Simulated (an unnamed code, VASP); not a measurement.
# Li2S: VASP beside the unnamed code, part 2 of 2

Wanted: the spread between two codes on one cell, functional and k mesh.  The cell comes out of the VASP series on this material, whose earlier steps may have relaxed, scaled or displaced it; both programs get it as it stands.

VASP 6.6.1 and the unnamed code.

So far. Step 4 (Side by side): The walks stopped with 0.00 GPa left in the unnamed code and 0.02 GPa in VASP; each walk ends within a tolerance, so the volume difference is uncertain by about these residues over the bulk modulus, most in soft cells.

### Step 5. The unnamed code: relaxation of cell and atoms, PBE

Level of this step: the unnamed code beside VASP: Kohn-Sham DFT, plane waves, PBE (unnamed code).

The relaxed volume is the usual yardstick between codes: its relative difference is about their pressure difference at one cell divided by the bulk modulus. The cell compared in this pair holds 46.26 Å³, against 42.99 Å³ for the pair before.

The cell comes out of the VASP series on this material, whose earlier steps may have relaxed, scaled or displaced it; both programs get it as it stands.

The input, input.yaml:

```yaml
crystal:
  lattice:
    - [0.0, 2.8492445037, 2.8492445037]
    - [2.8492445037, 0.0, 2.8492445037]
    - [2.8492445037, 2.8492445037, 0.0]
  atoms:
    - { symbol: S, position: [0.0, 0.0, 0.0] }
    - { symbol: Li, position: [0.75, 0.75, 0.75] }
    - { symbol: Li, position: [0.25, 0.25, 0.25] }
hamiltonian:
  xc: pbe
  pseudopotentials: { kind: paw }
kpoints:
  mp_grid: { grid: [12, 12, 12] }
scf:
  occupations: { method: methfessel_paxton, width: 0.15 }
relax:
  f_tol: 0.01
  max_steps: 60
  cell: { stress_tol: 0.05 }
output:
  forces: true
  stress: true
```

Started as:

```console
$ dft run input.yaml --threads 4 --pin off --max-ram 9216MiB --backend cpu --events-out ev --progress --plain --runs-dir out
```

Numbers of over 12 decimals in the logs are rounded to 6 here.

Log:

```text
[...]
Crystal: 3 atoms, lattice volume = 46.261 Å³
Basis set: ecut = 420 eV, 893 PW (Γ), exchange–correlation on 54×54×54 points (8 copies of the dense FFT grid, shifted against one another)
Bands: 10, of which v1, the nominal top of the filled ones, is band 6 counted from 1 (5 counted from 0)
Symmetry: 48 space group operations
[...]
k-points: 72 of 1728
[...]
-0.000000      -0.000000       0.000218
  P = ⅓ Tr σ = 0.0002 GPa (0.002 kbar)
--- Relaxed structure (3 steps of the walk, 3 accepted, 1 SCFs on fresh bases) ---
[...]
cell:  # Å, volume = 46.4373 Å³
    - [0, 2.852849, 2.852849]
    - [2.852849, 0, 2.852849]
    - [2.852849, 2.852849, 0]
  atoms:
    - { symbol: S, position: [0, 0, 0] }
    - { symbol: Li, position: [0.750000, 0.750000, 0.750000] }
    - { symbol: Li, position: [0.250000, 0.250000, 0.250000] }
[key lines of the parts left out:]
SCF converged after 5 iterations
Free energy (F): -1315.506286 eV
Fermi energy:    4.008139 eV
```

Run time: 3.7 s. Hardware: 4 threads of Arm Neoverse N1, shared host; peak memory 0.34 GiB.

### Step 6. VASP: relaxation of cell and atoms, PBE

The same cell, functional, mesh and smearing now go to VASP, with its own data sets and cutoff.

The input, INCAR:

```
SYSTEM = Li2S
PREC = Accurate
ENCUT = 650
EDIFF = 1E-06
NELM = 100
ISMEAR = 1
SIGMA = 0.15
LREAL = .FALSE.
ALGO = Normal
GGA = PE
NBANDS = 12
LORBIT = 11
LWAVE = .FALSE.
LCHARG = .FALSE.
KPAR = 4
IBRION = 2
NSW = 50
ISIF = 3
EDIFFG = -0.006
```

The input, POSCAR:

```
Li2S
1.0
    0.0000000000      2.8492445037      2.8492445037
    2.8492445037      0.0000000000      2.8492445037
    2.8492445037      2.8492445037      0.0000000000
S Li
1 2
Direct
    0.0000000000      0.0000000000      0.0000000000
    0.7500000000      0.7500000000      0.7500000000
    0.2500000000      0.2500000000      0.2500000000
```

The input, KPOINTS:

```
Automatic mesh
0
Gamma
12 12 12
0 0 0
```

Potentials, in the order of the species: S and Li_sv (PBE family, release 64).

Started as:

```console
$ mpirun -np 4 vasp_std
```

Log:

```text
[banner, memory and clock lines left out]
running    4 mpi-ranks, on    1 nodes
[...]
LDA part: xc-table for (Slater+PW92), standard interpolation
 POSCAR, INCAR and KPOINTS ok, starting setup
[...]
entering main loop
       N       E                     dE             d eps       ncg     rms          rms(c)
DAV:   1     0.489775416448E+02    0.48978E+02   -0.60832E+03  1728   0.113E+03
DAV:   2    -0.482531566173E+01   -0.53803E+02   -0.51278E+02  2056   0.216E+02
DAV:   3    -0.120936763292E+02   -0.72684E+01   -0.72281E+01  3320   0.532E+01
DAV:   4    -0.122921880401E+02   -0.19851E+00   -0.19842E+00  2308   0.119E+01
[...]
DAV:  12    -0.119950227878E+02   -0.21295E-05   -0.29239E-06  2152   0.145E-02    0.765E-02
DAV:  13    -0.119950232529E+02   -0.46516E-06   -0.14032E-05  2224   0.194E-02    0.685E-03
DAV:  14    -0.119950232080E+02    0.44958E-07   -0.57505E-07  1200   0.702E-03
   1 F= -.11995023E+02 E0= -.11995384E+02  d E =-.119950E+02
[...]
reached required accuracy - stopping structural energy minimisation
```

OUTCAR, selected parts (step 6):

```text
  Total       -0.0030523     -0.0030523     -0.0030523      0.0000000      0.0000000      0.0000000
  in kB       -0.1057098     -0.1057098     -0.1057098      0.0000000      0.0000000      0.0000000
  external PRESSURE =      -0.1057098 kB  Pullay stress =       0.0000000 kB

 POSITION                                       TOTAL-FORCE (eV/Angst)
 -----------------------------------------------------------------------------------
      0.00000      0.00000      0.00000         0.000000     -0.000000     -0.000000
      4.27387      4.27387      4.27387         0.000000      0.000000      0.000000
      1.42462      1.42462      1.42462        -0.000000     -0.000000      0.000000
 -----------------------------------------------------------------------------------
    total drift:                                0.000000      0.000000      0.000000

  FREE ENERGIE OF THE ION-ELECTRON SYSTEM (eV)
  ---------------------------------------------------
  free  energy   TOTEN  =       -11.9950232080 eV

  energy  without entropy=      -11.9961043687  energy(sigma->0) =      -11.99538359

[... 2 parts as in an earlier step ...]

[... 2 further parts left out ...]
[key lines of the parts left out:]
E-fermi :   1.5013
```

### Step 7. Comparison

What differs besides the data sets and the points named for the pairs above, as far as they apply: VASP leaves aspherical gradient terms in its spheres out (LASPH is not set), the unnamed code keeps them. Total energies have different zeros and are not compared.

The two programs side by side:

```
                                         quantity  unnamed  VASP  difference
                                      volume (Å³)   46.44  46.26     +0.38 %
edge a after relaxation, in the typed setting (Å)   4.035  4.029     +0.13 %
```

The walks stopped with 0.00 GPa left in the unnamed code and -0.01 GPa in VASP; each walk ends within a tolerance, so the volume difference is uncertain by about these residues over the bulk modulus, most in soft cells.

### Step 8. Results

| Quantity | Value |
| --- | --- |
| difference in volume (relaxation of cell and atoms, LDA) | 0.33 % |
| difference in volume (relaxation of cell and atoms, PBE) | 0.38 % |

**Reading.** The difference in volume is 0.38 % (relaxation of cell and atoms, PBE), within the 1.2 % picked in this series as the mark of a large difference, as far as the stopping tolerances let one tell. Differences of this kind measure data sets and numerical settings, not the functional's error against experiment.

[Lines on the potential files, build, host, timing and source positions are cut from VASP's logs without a mark.]

[Logs are printed without paths, hosts, clocks, repeated set-up lines and the standing remarks that a program may print on its own settings, such as how far it seeks lower states.]

[Hosts, paths, dates, database ids (printed as entryN), source tags and the programs' standing remarks are cut or masked in the printed files.]
